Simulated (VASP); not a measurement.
# LiMg2 (P-62m) in VASP: further runs

The runs below take LiMg2 through single point, with PBEsol.

Program: VASP 6.6.1. These are calculated values, not measurements. Logs are shortened: lines on timing, memory, paths and dates and some standing lists are left out, and cuts for length are marked.

## Step 1: The cell of the first run

It takes space group P-62m (No. 189, hexagonal). Conventional cell: a = 5.323 Å, b = 5.323 Å, c = 4.961 Å, α = 90.00°, β = 90.00°, γ = 120.00°. Within 4.0 Å of Li (site symmetry -6) lie 9 Mg at 3.04 to 3.07 Å and 3 Li at 3.07 Å. Within 4.0 Å of Mg (site symmetry m2m) lie 4 Li at 3.04 Å and 8 Mg at 3.05 to 3.12 Å. Mg (site symmetry -62m) has 6 Mg at 3.07 Å and 6 Li at 3.07 Å within 4.0 Å.

## Step 2: Single point, PBEsol

INCAR reads:

```
PREC = Accurate
ENCUT = 520
EDIFF = 1E-7
ISMEAR = 0
SIGMA = 0.15
LREAL = False
LASPH = True
NELM = 80
ALGO = Normal
ISIF = 2
LWAVE = False
LCHARG = False
GGA = PS
NBANDS = 16
```

KPOINTS reads:

```
regular mesh
0
Gamma
  5 5 5
```

POSCAR reads:

```
LiMg2
1.0
    5.3231986729      0.0000000000      0.0000000000
   -2.6615993364      4.6100251843      0.0000000000
    0.0000000000      0.0000000000      4.9612887260
Li Mg
2 4
Direct
    0.6666666667      0.3333333333      0.5000000000
    0.3333333333      0.6666666667      0.5000000000
    0.6614560000      0.0000000000      0.0000000000
    0.3385440000      0.3385440000      0.0000000000
    0.0000000000      0.6614560000      0.0000000000
    0.0000000000      0.0000000000      0.5000000000
```

Potentials or basis: VASP PAW PBE potentials, release 64 (Li_sv, Mg).

Launch:

```sh
> cat potpaw_PBE.64/Li_sv/POTCAR potpaw_PBE.64/Mg/POTCAR > POTCAR
> mpirun -np 1 vasp_std > vasp.out
```

OUTCAR:

```text
PREC = Accurate
   ENCUT = 520
   EDIFF = 1E-7
   ISMEAR = 0
   LREAL = False
   LASPH = True
   NELM = 80
   ISIF = 2
   GGA = PS

 ion  position               nearest neighbor table
   1  0.667  0.333  0.500-   3 3.04   3 3.04   5 3.04   5 3.04   4 3.04   4 3.04   6 3.07   6 3.07
                             6 3.07
   2  0.333  0.667  0.500-   3 3.04   3 3.04   4 3.04   4 3.04   5 3.04   5 3.04   6 3.07   6 3.07
                             6 3.07
   3  0.661  0.000  0.000-   1 3.04   1 3.04   2 3.04   2 3.04   4 3.05   5 3.05   4 3.05   5 3.05
                             6 3.07   6 3.07   5 3.12   4 3.12
   4  0.339  0.339  0.000-   2 3.04   2 3.04   1 3.04   1 3.04   3 3.05   3 3.05   5 3.05   5 3.05
                             6 3.07   6 3.07   5 3.12   3 3.12
   5  0.000  0.661  0.000-   1 3.04   1 3.04   2 3.04   2 3.04   3 3.05   3 3.05   4 3.05   4 3.05
                             6 3.07   6 3.07   4 3.12   3 3.12
   6  0.000  0.000  0.500-   5 3.07   5 3.07   4 3.07   4 3.07   3 3.07   3 3.07   2 3.07   1 3.07
                             2 3.07   1 3.07   1 3.07   2 3.07

  LATTYP: Found a hexagonal cell.
 ALAT       =     5.3231986729
 C/A-ratio  =     0.9320126922

  Lattice vectors:

 A1 = (   5.3231986729,   0.0000000000,   0.0000000000)
 A2 = (  -2.6615993364,   4.6100251843,   0.0000000000)
 A3 = (   0.0000000000,   0.0000000000,   4.9612887260)

Analysis of symmetry for initial positions (statically):
=====================================================================
 Subroutine PRICEL returns:
 Original cell was already a primitive cell.

 Routine SETGRP: Setting up the symmetry group for a
 hexagonal supercell.

 Subroutine GETGRP returns: Found 12 space group operations
 (whereof 12 operations were pure point group operations)
 out of a pool of 24 trial point group operations.

The static configuration has the point symmetry D_3h.

Analysis of symmetry for dynamics (positions and initial velocities):
=====================================================================
 Subroutine PRICEL returns:
 Original cell was already a primitive cell.

 Routine SETGRP: Setting up the symmetry group for a
 hexagonal supercell.

 Subroutine GETGRP returns: Found 12 space group operations
 (whereof 12 operations were pure point group operations)
 out of a pool of 24 trial point group operations.

The dynamic configuration has the point symmetry D_3h.

 Subroutine INISYM returns: Found 12 space group operations
 (whereof 12 operations are pure point group operations),
 and found     1 'primitive' translations

----------------------------------------------------------------------------------------

                                     Primitive cell

  volume of cell :     121.7504

  direct lattice vectors                    reciprocal lattice vectors
     5.323198673  0.000000000  0.000000000     0.187856975  0.108459277  0.000000000
    -2.661599336  4.610025184  0.000000000     0.000000000  0.216918555  0.000000000
     0.000000000  0.000000000  4.961288726     0.000000000  0.000000000  0.201560533

  length of vectors
     5.323198673  5.323198590  4.961288726     0.216918551  0.216918555  0.201560533

  position of ions in fractional coordinates (direct lattice)
     0.666666667  0.333333333  0.500000000
     0.333333333  0.666666667  0.500000000
     0.661456000  0.000000000  0.000000000
     0.338544000  0.338544000  0.000000000
     0.000000000  0.661456000  0.000000000
     0.000000000  0.000000000  0.500000000

  ion indices of the primitive-cell ions
   primitive index   ion index
                 1           1
                 2           2
                 3           3
                 4           4
                 5           5
                 6           6

----------------------------------------------------------------------------------------

 KPOINTS: regular mesh

Automatic generation of k-mesh.
 Grid dimensions read from file:
 generate k-points for:    5    5    5

 Generating k-lattice:

  Cartesian coordinates                     Fractional coordinates (reciprocal lattice)
     0.037571395  0.021691855  0.000000000     0.200000000  0.000000000  0.000000000
     0.000000000  0.043383711  0.000000000     0.000000000  0.200000000  0.000000000
     0.000000000  0.000000000  0.040312107     0.000000000  0.000000000  0.200000000

  Length of vectors
     0.043383710  0.043383711  0.040312107

  Shift w.r.t. Gamma in fractional coordinates (k-lattice)
     0.000000000  0.000000000  0.000000000

 Subroutine IBZKPT returns following result:
 ===========================================

 Found     15 irreducible k-points:

 Following reciprocal coordinates:
            Coordinates               Weight
  0.000000  0.000000  0.000000      1.000000
  0.200000 -0.000000  0.000000      6.000000
  0.400000  0.000000  0.000000      6.000000
  0.200000  0.200000  0.000000      6.000000
  0.400000  0.200000  0.000000      6.000000
[... 88 lines left out ...]
      3      -4.0896      2.00000
      4       1.1134      2.00000
      5       1.9882      1.97632
      6       2.1702      1.41527
[... 8 lines left out ...]
     15       7.6315      0.00000
     16       7.6453      0.00000

 k-point     2 :       0.2000   -0.0000    0.0000
  band No.  band energies     occupation
      1     -43.3036      2.00000
      2     -43.2957      2.00000
      3      -3.8266      2.00000
      4       0.1268      2.00000
      5       1.2558      2.00000
      6       1.3752      2.00000
[... 8 lines left out ...]
     15       7.0029      0.00000
     16       7.2390      0.00000

 k-point     3 :       0.4000    0.0000    0.0000
  band No.  band energies     occupation
      1     -43.3017      2.00000
      2     -43.2975      2.00000
      3      -3.0686      2.00000
      4      -1.6208      2.00000
      5       0.7237      2.00000
      6       1.1861      2.00000
[... 8 lines left out ...]
     15       7.1895      0.00000
     16       7.6751      0.00000

 k-point     4 :       0.2000    0.2000    0.0000
  band No.  band energies     occupation
      1     -43.3022      2.00000
      2     -43.2971      2.00000
      3      -3.3108      2.00000
      4      -0.7915      2.00000
      5      -0.3958      2.00000
      6       1.8980      1.99815
[... 8 lines left out ...]
     15       7.6027      0.00000
     16       8.3448      0.00000

 k-point     5 :       0.4000    0.2000    0.0000
  band No.  band energies     occupation
      1     -43.3006      2.00000
      2     -43.2987      2.00000
      3      -2.5404      2.00000
      4      -1.9117      2.00000
      5      -0.8024      2.00000
      6       2.8457      0.00000
[... 8 lines left out ...]
     15       8.2647      0.00000
     16       9.1013      0.00000

 k-point     6 :       0.0000    0.0000    0.2000
  band No.  band energies     occupation
      1     -43.3043      2.00000
      2     -43.2949      2.00000
      3      -3.8913      2.00000
      4      -0.2896      2.00000
      5       2.3920      0.12262
      6       2.3920      0.12262
[... 8 lines left out ...]
     15       6.5477      0.00000
     16       6.5477      0.00000
[... 96 lines left out ...]
 k-point    12 :       0.2000   -0.0000    0.4000
  band No.  band energies     occupation
      1     -43.3035      2.00000
      2     -43.2956      2.00000
      3      -3.1166      2.00000
      4      -1.4007      2.00000
      5       0.9131      2.00000
      6       1.9404      1.99334
[... 8 lines left out ...]
     15       7.0725      0.00000
     16       7.3322      0.00000

 k-point    13 :       0.4000    0.0000    0.4000
  band No.  band energies     occupation
      1     -43.3017      2.00000
      2     -43.2975      2.00000
      3      -2.3083      2.00000
      4      -1.0249      2.00000
      5      -0.6467      2.00000
      6       0.7591      2.00000
[... 8 lines left out ...]
     15       8.5868      0.00000
     16       9.1902      0.00000

 k-point    14 :       0.2000    0.2000    0.4000
  band No.  band energies     occupation
      1     -43.3022      2.00000
      2     -43.2971      2.00000
      3      -2.5734      2.00000
      4      -0.9908      2.00000
      5       0.0767      2.00000
      6       0.2539      2.00000
[... 8 lines left out ...]
     15       8.2886      0.00000
     16       9.0488      0.00000

 k-point    15 :       0.4000    0.2000    0.4000
  band No.  band energies     occupation
      1     -43.3006      2.00000
      2     -43.2987      2.00000
      3      -1.6560      2.00000
      4      -1.3358      2.00000
      5      -0.4125      2.00000
      6      -0.0271      2.00000
[... 8 lines left out ...]
     15       8.9535      0.00000
     16       8.9600      0.00000

------------------------ aborting loop because EDIFF is reached ----------------------------------------

  FORCE on cell =-STRESS in cart. coord.  units (eV):
  Direction    XX          YY          ZZ          XY          YZ          ZX
  --------------------------------------------------------------------------------------
  -------------------------------------------------------------------------------------
  Total        1.2732007      1.2732006      1.0362833      0.0000000     -0.0000000      0.0000000
  in kB       16.7547119     16.7547112     13.6369931      0.0000000     -0.0000000      0.0000000
  external PRESSURE =      15.7154720 kB  Pullay stress =       0.0000000 kB

 VOLUME and BASIS-vectors are now :
 -----------------------------------------------------------------------------
  energy-cutoff  :      520.00
  volume of cell :      121.75
      direct lattice vectors                 reciprocal lattice vectors
     5.323198673  0.000000000  0.000000000     0.187856975  0.108459277  0.000000000
    -2.661599336  4.610025184  0.000000000     0.000000000  0.216918555  0.000000000
     0.000000000  0.000000000  4.961288726     0.000000000  0.000000000  0.201560533

 POSITION                                       TOTAL-FORCE (eV/Angst)
 -----------------------------------------------------------------------------------
      2.66160      1.53668      2.48064        -0.000000      0.000000      0.000000
     -0.00000      3.07335      2.48064        -0.000000      0.000000      0.000000
      3.52106      0.00000      0.00000        -0.038730      0.000000     -0.000000
      0.90107      1.56070      0.00000         0.019365      0.033541      0.000000
     -1.76053      3.04933      0.00000         0.019365     -0.033541     -0.000000
      0.00000      0.00000      2.48064        -0.000000      0.000000      0.000000
 -----------------------------------------------------------------------------------
    total drift:                               -0.000000      0.000000     -0.000000

  FREE ENERGIE OF THE ION-ELECTRON SYSTEM (eV)
  ---------------------------------------------------
  free  energy   TOTEN  =       -11.0309730528 eV

  energy  without entropy=      -11.0084838533  energy(sigma->0) =      -11.01972845
```

Run time: 37 s. Hardware: 1 thread of Intel Xeon Platinum 8259CL at 2.50GHz (Skylake/Cascade Lake), shared host; peak memory 0.24 GiB.

Results:

```
Free energy            : -11.0310 eV
Largest force          : 0.039 eV/Å
Band gap on the k mesh : zero (bands 7 and 8 overlap by 1.61 eV)
```

Forces in eV/Å, atoms in the order of the input:
```
Li   0.000  0.000  0.000
Li   0.000  0.000  0.000
Mg  -0.039  0.000  0.000
Mg   0.019  0.034  0.000
Mg   0.019 -0.034  0.000
Mg   0.000  0.000  0.000
```

Caveat: the cutoff is under 1.25 times the usual one of these potentials, so pressure, stress and relaxed cells hold a basis-set (Pulay) error; the PAW data sets were made with another functional, which shifts forces and pressure a little.

## Step 3: Single point, PBEsol

This run uses another cell than the first one, of 20.83 Å³/atom.

INCAR reads:

```
SYSTEM = LiMg2
PREC = Accurate
ENCUT = 520
EDIFF = 1E-6
ISMEAR = 0
SIGMA = 0.15
LREAL = .False.
LASPH = .True.
NELM = 60
ALGO = Normal
ISIF = 2
LWAVE = .False.
LCHARG = .True.
GGA = PS
LELF = .True.
LVHAR = .True.
NBANDS = 16
```

KPOINTS reads:

```
regular mesh
0
Gamma
  5 5 5
  0 0 0
```

Edit POSCAR of step 2 so:

```diff
@@ -2,5 +2,5 @@
 1.0
-    5.3231986729      0.0000000000      0.0000000000
-   -2.6615993364      4.6100251843      0.0000000000
-    0.0000000000      0.0000000000      4.9612887260
+    5.3694896805      0.0000000000      0.0000000000
+   -2.6847448402      4.6501143721      0.0000000000
+    0.0000000000      0.0000000000      5.0044325326
 Li Mg
```

Potentials or basis: VASP PAW PBE potentials, release 64 (Li_sv, Mg).

Launch:

```sh
> cat potpaw_PBE.64/Li_sv/POTCAR potpaw_PBE.64/Mg/POTCAR > POTCAR
> mpirun -np 1 vasp_std > vasp.out
```

Run time: 54 s. Hardware: 1 thread of Intel Xeon Platinum 8259CL at 2.50GHz (Skylake/Cascade Lake), shared host; peak memory 0.24 GiB.

Results (log left out):

| Quantity | Value |
| --- | --- |
| Free energy | -11.0543 eV |
| Largest force | 0.030 eV/Å |
| Band gap on the k mesh | zero (bands 7 and 8 overlap by 1.59 eV) |

Forces in eV/Å, atoms in the order of the input:
```
Li   0.000  0.000  0.000
Li   0.000  0.000  0.000
Mg  -0.030  0.000  0.000
Mg   0.015  0.026  0.000
Mg   0.015 -0.026  0.000
Mg   0.000  0.000  0.000
```

Levels at points of the mesh, in eV from the Fermi level:
```tsv
k point	band 3	band 4	band 5	band 6	band 7	band 8	band 9	band 10	band 11	band 12
(0.00, 0.00, 0.00)	-6.23	-1.09	-0.27	-0.05	-0.05	0.33	0.33	0.66	0.74	4.76
```

Caveat: the cutoff is under 1.25 times the usual one of these potentials, so pressure, stress and relaxed cells hold a basis-set (Pulay) error; the PAW data sets were made with another functional, which shifts forces and pressure a little.

## Step 4: Single point, PBEsol

This run uses another cell than the first one, of 21.36 Å³/atom.

INCAR reads:

```
PREC = Accurate
ENCUT = 520
EDIFF = 1E-7
ISMEAR = 0
SIGMA = 0.15
LREAL = False
LASPH = True
NELM = 100
ALGO = Normal
ISIF = 2
LWAVE = False
LCHARG = True
GGA = PS
LELF = True
LVHAR = True
NBANDS = 16
```

KPOINTS reads:

```
regular mesh
0
Gamma
  5 5 5
```

Edit POSCAR of step 3 so:

```diff
@@ -2,5 +2,5 @@
 1.0
-    5.3694896805      0.0000000000      0.0000000000
-   -2.6847448402      4.6501143721      0.0000000000
-    0.0000000000      0.0000000000      5.0044325326
+    5.4149960000      0.0000000000      0.0000000000
+   -2.7074980000      4.6895240000      0.0000000000
+    0.0000000000      0.0000000000      5.0468450000
 Li Mg
```

Launch:

```sh
> cat potpaw_PBE.64/Li_sv/POTCAR potpaw_PBE.64/Mg/POTCAR > POTCAR
> mpirun -np 1 vasp_std > vasp.out
```

Run time: 63 s. Hardware: 1 thread of Intel Xeon Platinum 8259CL at 2.50GHz (Skylake/Cascade Lake), shared host; peak memory 0.24 GiB.

It converged, with:

| Item | Value |
| --- | --- |
| Free energy | -11.0610 eV |
| Largest force | 0.023 eV/Å |
| Band gap on the k mesh | zero (bands 7 and 8 overlap by 1.57 eV) |

Forces on the atoms (eV/Å):
```
Li   0.000  0.000  0.000
Li   0.000  0.000  0.000
Mg  -0.023  0.000  0.000
Mg   0.012  0.020  0.000
Mg   0.012 -0.020  0.000
Mg   0.000  0.000  0.000
```

Levels at points of the mesh, in eV from the Fermi level:
```
           k point  band 3  band 4  band 5  band 6  band 7  band 8  band 9  band 10  band 11  band 12
(0.00, 0.00, 0.00)   -6.15   -1.06   -0.30   -0.04   -0.04    0.31    0.31     0.64     0.72     4.69
```

Caveat: the cutoff is under 1.25 times the usual one of these potentials, so pressure, stress and relaxed cells hold a basis-set (Pulay) error; the PAW data sets were made with another functional, which shifts forces and pressure a little.

## Step 5: Single point, PBEsol

This run uses another cell than the first one, of 21.89 Å³/atom.

INCAR reads:

```
SYSTEM = LiMg2
ALGO     = Normal         ! electronic algorithm
EDIFF    = 1E-6           ! SCF threshold, eV
ENCUT    = 520            ! plane-wave cutoff, eV
GGA      = PS             ! functional
ISIF     = 2              ! what is computed and relaxed
ISMEAR   = 0              ! smearing method
LASPH    = .TRUE.         ! aspherical terms in the spheres
LCHARG   = .TRUE.         ! write CHGCAR
LELF     = .TRUE.         ! ELF
LREAL    = .FALSE.        ! projectors in reciprocal space
LVHAR    = .TRUE.       
LWAVE    = .FALSE.        ! write WAVECAR
NBANDS   = 16             ! bands
NELM     = 60             ! most SCF steps
PREC     = Accurate       ! precision mode
SIGMA    = 0.15           ! smearing width, eV
```

KPOINTS reads:

```
k-points
0
G
  5 5 5
  0 0 0
```

Edit POSCAR of step 4 so:

```diff
@@ -2,5 +2,5 @@
 1.0
-    5.4149960000      0.0000000000      0.0000000000
-   -2.7074980000      4.6895240000      0.0000000000
-    0.0000000000      0.0000000000      5.0468450000
+    5.4597500626      0.0000000000      0.0000000000
+   -2.7298750313      4.7282821543      0.0000000000
+    0.0000000000      0.0000000000      5.0885563544
 Li Mg
```

Launch:

```sh
> cat potpaw_PBE.64/Li_sv/POTCAR potpaw_PBE.64/Mg/POTCAR > POTCAR
> mpirun -np 1 vasp_std > vasp.out
```

Run time: 41 s. Hardware: 1 thread of Intel Xeon Platinum 8259CL at 2.50GHz (Skylake/Cascade Lake), shared host; peak memory 0.26 GiB.

The run converged. Its results:

| Property | Result |
| --- | --- |
| Free energy | -11.0529 eV |
| Largest force | 0.017 eV/Å |
| Band gap on the k mesh | zero (bands 7 and 8 overlap by 1.55 eV) |

Forces in eV/Å, atoms in the order of the input:
```
Li   0.000  0.000  0.000
Li   0.000  0.000  0.000
Mg  -0.017  0.000  0.000
Mg   0.008  0.014  0.000
Mg   0.008 -0.014  0.000
Mg   0.000  0.000  0.000
```

Levels at points of the mesh, in eV from the Fermi level:
| k point | band 4 | band 5 | band 6 | band 7 | band 8 | band 9 | band 10 | band 11 |
| --- | --- | --- | --- | --- | --- | --- | --- | --- |
| (0.00, 0.00, 0.00) | -1.04 | -0.32 | -0.03 | -0.03 | 0.29 | 0.29 | 0.63 | 0.70 |

Caveat: the cutoff is under 1.25 times the usual one of these potentials, so pressure, stress and relaxed cells hold a basis-set (Pulay) error; the PAW data sets were made with another functional, which shifts forces and pressure a little.

## Step 6: The runs side by side

| cell | gap on the mesh (eV) | largest force (eV/Å) |
| --- | --- | --- |
| a = 5.323, b = 5.323, c = 4.961 Å, angles 90.0, 90.0, 120.0°, 6 atoms | none | 0.04 |
| a = 5.369, b = 5.369, c = 5.004 Å, angles 90.0, 90.0, 120.0°, 6 atoms | none | 0.03 |
| a = 5.415, b = 5.415, c = 5.047 Å, angles 90.0, 90.0, 120.0°, 6 atoms | none | 0.02 |
| a = 5.460, b = 5.460, c = 5.089 Å, angles 90.0, 90.0, 120.0°, 6 atoms | none | 0.02 |

Alike in all rows: task single point; level PBEsol; potentials or basis VASP PAW PBE potentials, release 64 (Li_sv, Mg); no spin polarisation; k mesh 5 × 5 × 5; cutoff (eV) 520; smearing gaussian 0.15 eV.

Caveats: the cutoff is under 1.25 times the usual one of these potentials, so pressure, stress and relaxed cells hold a basis-set (Pulay) error; the PAW data sets were made with another functional, which shifts forces and pressure a little.

Absolute energies hang on the potentials; compare differences alone.
